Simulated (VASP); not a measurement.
# Ta3Au (Pm-3n) in VASP: a series of runs

The runs below take Ta3Au through single point, relaxation of cell and atoms, with r2SCAN.

Program: VASP 6.6.1. These are calculated values, not measurements. Logs are shortened: lines on timing, memory, paths and dates and some standing lists are left out, and cuts for length are marked.

**1. The cell of the first run**

It takes space group Pm-3n (No. 223, cubic). The conventional cell has a = 5.209 Å, b = 5.209 Å, c = 5.209 Å, α = 90.00°, β = 90.00°, γ = 90.00°. Ta (site symmetry -4m2) has 10 Ta at 2.60 to 3.19 Å and 4 Au at 2.91 Å within 3.4 Å. Within 3.8 Å of Au (site symmetry m-3) lie 12 Ta at 2.91 Å.

**2. Single point, r2SCAN**

Contents of POSCAR:

```
Ta3Au
1.0
    5.2091265370      0.0000000000      0.0000000000
    0.0000000000      5.2091265370      0.0000000000
    0.0000000000      0.0000000000      5.2091265370
Ta Au
6 2
Direct
    0.2500000000      0.0000000000      0.5000000000
    0.5000000000      0.7500000000      0.0000000000
    0.7500000000      0.0000000000      0.5000000000
    0.5000000000      0.2500000000      0.0000000000
    0.0000000000      0.5000000000      0.7500000000
    0.0000000000      0.5000000000      0.2500000000
    0.0000000000      0.0000000000      0.0000000000
    0.5000000000      0.5000000000      0.5000000000
```

Contents of INCAR.step1:

```
SYSTEM = Ta3Au
PREC     = Accurate       ! precision mode
ENCUT    = 520            ! plane-wave cutoff, eV
ISMEAR   = -1             ! smearing method
SIGMA    = 0.1            ! smearing width, eV
LREAL    = .FALSE.        ! projectors in reciprocal space
LASPH    = .TRUE.         ! aspherical terms in the spheres
NELM     = 80             ! most SCF steps
NBANDS   = 54             ! bands
GGA      = PE             ! functional
ALGO     = Normal         ! electronic algorithm
EDIFF    = 1E-4           ! SCF threshold, eV
LWAVE    = .TRUE.         ! write WAVECAR
LCHARG   = .FALSE.        ! write CHGCAR
```

Contents of INCAR.step2:

```
SYSTEM = Ta3Au
PREC     = Accurate       ! precision mode
ENCUT    = 520            ! plane-wave cutoff, eV
EDIFF    = 1E-7           ! SCF threshold, eV
ISMEAR   = -1             ! smearing method
SIGMA    = 0.1            ! smearing width, eV
LREAL    = .FALSE.        ! projectors in reciprocal space
LASPH    = .TRUE.         ! aspherical terms in the spheres
NELM     = 80             ! most SCF steps
ALGO     = Normal         ! electronic algorithm
ISIF     = 2              ! what is computed and relaxed
LWAVE    = .FALSE.        ! write WAVECAR
LCHARG   = .FALSE.        ! write CHGCAR
METAGGA  = R2SCAN         ! meta-GGA
LMIXTAU  = .TRUE.       
NBANDS   = 54             ! bands
ISTART   = 1
```

Contents of KPOINTS:

```
Automatic mesh
0
G
  7 7 7
  0 0 0
```

Potentials or basis: VASP PAW PBE potentials, release 64 (Ta_pv, Au).

On the command line:

```bash
$ cat potpaw_PBE.64/Ta_pv/POTCAR potpaw_PBE.64/Au/POTCAR > POTCAR
$ cp INCAR.step1 INCAR
$ mpirun -np 1 vasp_std > vasp.out
$ cp INCAR.step2 INCAR
$ mpirun -np 1 vasp_std > vasp.out
```

OUTCAR:

```text
SYSTEM = Ta3Au
   PREC = Accurate
   ENCUT = 520
   EDIFF = 1E-7
   ISMEAR = -1
   LREAL = .FALSE.
   LASPH = .TRUE.
   NELM = 80
   ISIF = 2
   METAGGA = R2SCAN
   ISTART = 1

 ion  position               nearest neighbor table
   1  0.250  0.000  0.500-   3 2.60   3 2.60   8 2.91   7 2.91   8 2.91   7 2.91   5 3.19   6 3.19
                             6 3.19   5 3.19   4 3.19   2 3.19   4 3.19   2 3.19
   2  0.500  0.750  0.000-   4 2.60   4 2.60   8 2.91   8 2.91   7 2.91   7 2.91   6 3.19   5 3.19
                             6 3.19   5 3.19   1 3.19   1 3.19   3 3.19   3 3.19
   3  0.750  0.000  0.500-   1 2.60   1 2.60   8 2.91   7 2.91   8 2.91   7 2.91   5 3.19   6 3.19
                             6 3.19   5 3.19   4 3.19   2 3.19   4 3.19   2 3.19
   4  0.500  0.250  0.000-   2 2.60   2 2.60   8 2.91   8 2.91   7 2.91   7 2.91   6 3.19   5 3.19
                             6 3.19   5 3.19   3 3.19   1 3.19   3 3.19   1 3.19
   5  0.000  0.500  0.750-   6 2.60   6 2.60   8 2.91   7 2.91   7 2.91   8 2.91   3 3.19   4 3.19
                             1 3.19   3 3.19   1 3.19   2 3.19   4 3.19   2 3.19
   6  0.000  0.500  0.250-   5 2.60   5 2.60   8 2.91   7 2.91   7 2.91   8 2.91   3 3.19   4 3.19
                             1 3.19   3 3.19   1 3.19   2 3.19   4 3.19   2 3.19
   7  0.000  0.000  0.000-   1 2.91   2 2.91   3 2.91   4 2.91   5 2.91   6 2.91   1 2.91   3 2.91
                             5 2.91   6 2.91   2 2.91   4 2.91
   8  0.500  0.500  0.500-   1 2.91   2 2.91   3 2.91   4 2.91   5 2.91   6 2.91   2 2.91   4 2.91
                             1 2.91   3 2.91   5 2.91   6 2.91

  LATTYP: Found a simple cubic cell.
 ALAT       =     5.2091265370

  Lattice vectors:

 A1 = (   5.2091265370,   0.0000000000,   0.0000000000)
 A2 = (   0.0000000000,   5.2091265370,   0.0000000000)
 A3 = (   0.0000000000,   0.0000000000,   5.2091265370)

Analysis of symmetry for initial positions (statically):
=====================================================================
 Subroutine PRICEL returns:
 Original cell was already a primitive cell.

 Routine SETGRP: Setting up the symmetry group for a
 simple cubic supercell.

 Subroutine GETGRP returns: Found 48 space group operations
 (whereof 24 operations were pure point group operations)
 out of a pool of 48 trial point group operations.

The static configuration has the point symmetry T_h .
 The point group associated with its full space group is O_h .

Analysis of symmetry for dynamics (positions and initial velocities):
=====================================================================
 Subroutine PRICEL returns:
 Original cell was already a primitive cell.

 Routine SETGRP: Setting up the symmetry group for a
 simple cubic supercell.

 Subroutine GETGRP returns: Found 48 space group operations
 (whereof 24 operations were pure point group operations)
 out of a pool of 48 trial point group operations.

The dynamic configuration has the point symmetry T_h .
 The point group associated with its full space group is O_h .

 Subroutine INISYM returns: Found 48 space group operations
 (whereof 24 operations are pure point group operations),
 and found     1 'primitive' translations

----------------------------------------------------------------------------------------

                                     Primitive cell

  volume of cell :     141.3496

  direct lattice vectors                    reciprocal lattice vectors
     5.209126537  0.000000000  0.000000000     0.191970764  0.000000000  0.000000000
     0.000000000  5.209126537  0.000000000     0.000000000  0.191970764  0.000000000
     0.000000000  0.000000000  5.209126537     0.000000000  0.000000000  0.191970764

  length of vectors
     5.209126537  5.209126537  5.209126537     0.191970764  0.191970764  0.191970764

  position of ions in fractional coordinates (direct lattice)
     0.250000000  0.000000000  0.500000000
     0.500000000  0.750000000  0.000000000
     0.750000000  0.000000000  0.500000000
     0.500000000  0.250000000  0.000000000
     0.000000000  0.500000000  0.750000000
     0.000000000  0.500000000  0.250000000
     0.000000000  0.000000000  0.000000000
     0.500000000  0.500000000  0.500000000

  ion indices of the primitive-cell ions
   primitive index   ion index
                 1           1
                 2           2
                 3           3
                 4           4
                 5           5
                 6           6
                 7           7
                 8           8

----------------------------------------------------------------------------------------

 KPOINTS: Automatic mesh

Automatic generation of k-mesh.
 Grid dimensions read from file:
 generate k-points for:    7    7    7

 Generating k-lattice:

  Cartesian coordinates                     Fractional coordinates (reciprocal lattice)
     0.027424395  0.000000000  0.000000000     0.142857143  0.000000000  0.000000000
     0.000000000  0.027424395  0.000000000     0.000000000  0.142857143  0.000000000
     0.000000000  0.000000000  0.027424395     0.000000000  0.000000000  0.142857143

  Length of vectors
     0.027424395  0.027424395  0.027424395

  Shift w.r.t. Gamma in fractional coordinates (k-lattice)
     0.000000000  0.000000000  0.000000000

 Subroutine IBZKPT returns following result:
 ===========================================

 Found     20 irreducible k-points:

 Following reciprocal coordinates:
            Coordinates               Weight
  0.000000  0.000000  0.000000      1.000000
  0.142857  0.000000  0.000000      6.000000
  0.285714  0.000000  0.000000      6.000000
  0.428571  0.000000  0.000000      6.000000
  0.142857  0.142857  0.000000     12.000000
  0.285714  0.142857  0.000000     24.000000
[... 12 lines left out ...]
  0.428571  0.428571  0.285714     24.000000
  0.428571  0.428571  0.428571      8.000000
   k-points           NKPTS =     20   k-points in BZ     NKDIM =     20   number of bands    NBANDS=     54
   number of dos      NEDOS =    301   number of ions     NIONS =      8
   total plane-waves  NPLWV =  64000
   dimension x,y,z NGX =    40 NGY =   40 NGZ =   40
   dimension x,y,z NGXF=    80 NGYF=   80 NGZF=   80
   ions per type =               6   2
   NGX,Y,Z   is equivalent  to a cutoff of  12.77, 12.77, 12.77 a.u.
   NGXF,Y,Z  is equivalent  to a cutoff of  25.53, 25.53, 25.53 a.u.
 SYSTEM =  Ta3Au
   PREC   = accura    normal or accurate (medium, high low for compatibility)
   ISTART =      1    job   : 0-new  1-cont  2-samecut
   ICHARG =      0    charge: 1-file 2-atom 10-const
   ISPIN  =      1    spin polarized calculation?
   LNONCOLLINEAR =      F non collinear calculations
   LSORBIT =      F    spin-orbit coupling
   LASPH  =      T    aspherical Exc in radial PAW
   ENCUT  =  520.0 eV  38.22 Ry    6.18 a.u.   9.69  9.69  9.69*2*pi/ulx,y,z
   NELM   =     80;   NELMIN=  2; NELMDL=  0     # of ELM steps
   EDIFF  = 0.1E-06   stopping-criterion for ELM
   LREAL  =      F    real-space projection
   EDIFFG = 0.1E-05   stopping-criterion for IOM
   NSW    =      0    number of steps for IOM
   IBRION =     -1    ionic relax: 0-MD 1-quasi-New 2-CG
   NFREE  =      0    steps in history (QN), initial steepest desc. (CG)
   ISIF   =      2    stress and relaxation
   ISYM   =      2    0-nonsym 1-usesym 2-fastsym
   POTIM  = 0.5000    time-step for ionic-motion
   TEBEG  =    0.0;   TEEND  =   0.0 temperature during run
   PSTRESS=    0.0 pullay stress
   NELECT =      88.0000    total number of electrons
   NUPDOWN=      -1.0000    fix difference up-down
   EMIN   =  10.00;   EMAX   =-10.00  energy-range for DOS
   EFERMI =   0.00;   METHOD = LEGACY
   ISMEAR =    -1;   SIGMA  =   0.10  broadening in eV -4-tet -1-fermi 0-gaus
   EFERMI_NEDOS =   21; number of points for ismear=-14 and -15
   IALGO  =     38    algorithm
   IMIX   =      4    mixing-type and parameters
     AMIX     =   0.40;   BMIX     =  1.00
     AMIX_MAG =   1.60;   BMIX_MAG =  1.00
  volume/ion in A,a.u.               =      17.67       119.23
  Fermi-wavevector in a.u.,A,eV,Ry     =   1.397883  2.641616 26.586829  1.954077
  Thomas-Fermi vector in A             =   2.521096
   LORBIT       =      0    0 simple, 1 ext, 2 COOP (PROOUT), +10 PAW based schemes
   METAGGA = R2SCAN    functional components
   LHFCALC =     F    Hartree Fock is set to
   AEXX    =    0.0000 exact exchange contribution
   IVDW    =     0    specifies the selected vdW correction
   LEPSILON=     F    determine dielectric tensor
   LRPA    =     F    only Hartree local field effects (RPA)
 non-spin polarized calculation
  energy-cutoff  :      520.00
  volume of cell :      141.35
 maximum number of plane-waves:      3827
 NGX is ok and might be reduce to    40
   NGX = 19   NGY = 19   NGZ = 19

 number of electron      88.0000014 magnetization

 Free energy of the ion-electron system (eV)
  ---------------------------------------------------
  ext. energy  EPLUGINS =         0.00000000
  ---------------------------------------------------
  free energy    TOTEN  =      -393.31365607 eV

  energy without entropy =     -392.99027588  energy(sigma->0) =     -393.15196598

 E-fermi :   7.0260     XC(G=0): -13.8395

 val. band max:        7.0250089776   @ k =   0.2857   0.2857   0.1429
 cond. band min:       7.0320539898   @ k =   0.4286   0.4286   0.2857
 fundamental gap:      0.0070450122
 Fermi energy:         7.0260217256

 k-point     1 :       0.0000    0.0000    0.0000
  band No.  band energies     occupation
      1     -29.4899      2.00000
      2     -29.4899      2.00000
      3     -29.3340      2.00000
      4     -28.8277      2.00000
      5     -28.8277      2.00000
      6     -28.8277      2.00000
[... 46 lines left out ...]
     53      11.3261      0.00000
     54      11.9996      0.00000
[... 1081 lines left out ...]
     53      10.1321      0.00000
     54      10.3688      0.00000

------------------------ aborting loop because EDIFF is reached ----------------------------------------

  FORCE on cell =-STRESS in cart. coord.  units (eV):
  Direction    XX          YY          ZZ          XY          YZ          ZX
  --------------------------------------------------------------------------------------
  -------------------------------------------------------------------------------------
  Total        0.5678123      0.5678123      0.5678123      0.0000000      0.0000000      0.0000000
  in kB        6.4360686      6.4360686      6.4360686      0.0000000      0.0000000      0.0000000
  external PRESSURE =       6.4360686 kB  Pullay stress =       0.0000000 kB

 VOLUME and BASIS-vectors are now :
 -----------------------------------------------------------------------------
  energy-cutoff  :      520.00
  volume of cell :      141.35
      direct lattice vectors                 reciprocal lattice vectors
     5.209126537  0.000000000  0.000000000     0.191970764  0.000000000  0.000000000
     0.000000000  5.209126537  0.000000000     0.000000000  0.191970764  0.000000000
     0.000000000  0.000000000  5.209126537     0.000000000  0.000000000  0.191970764

 POSITION                                       TOTAL-FORCE (eV/Angst)
 -----------------------------------------------------------------------------------
      1.30228      0.00000      2.60456        -0.000000      0.000000      0.000000
      2.60456      3.90684      0.00000         0.000000     -0.000000      0.000000
      3.90684      0.00000      2.60456         0.000000     -0.000000     -0.000000
      2.60456      1.30228      0.00000         0.000000      0.000000      0.000000
      0.00000      2.60456      3.90684         0.000000      0.000000      0.000000
      0.00000      2.60456      1.30228        -0.000000     -0.000000     -0.000000
      0.00000      0.00000      0.00000        -0.000000     -0.000000      0.000000
      2.60456      2.60456      2.60456        -0.000000     -0.000000      0.000000
 -----------------------------------------------------------------------------------
    total drift:                               -0.000000     -0.000000      0.000000

  FREE ENERGIE OF THE ION-ELECTRON SYSTEM (eV)
  ---------------------------------------------------
  free  energy   TOTEN  =      -393.3136560747 eV

  energy  without entropy=     -392.9902758822  energy(sigma->0) =     -393.15196598
```

It took 5 min on 1 thread of Intel Xeon Platinum 8488C (Sapphire Rapids), shared host; peak memory 0.32 GiB.

What came out:

| Property | Result |
| --- | --- |
| Free energy | -393.3137 eV |
| Pressure | 0.6 GPa |
| Band gap on the k mesh | zero (band 44 reaches 7.21 eV, above the bottom of band 45 at 6.80 eV) |

Caveat: the PAW data sets were made with another functional, which shifts forces and pressure a little; spin-orbit coupling is left out, which moves the levels of the heavy elements.

(Part 1 of 2 ends here.)
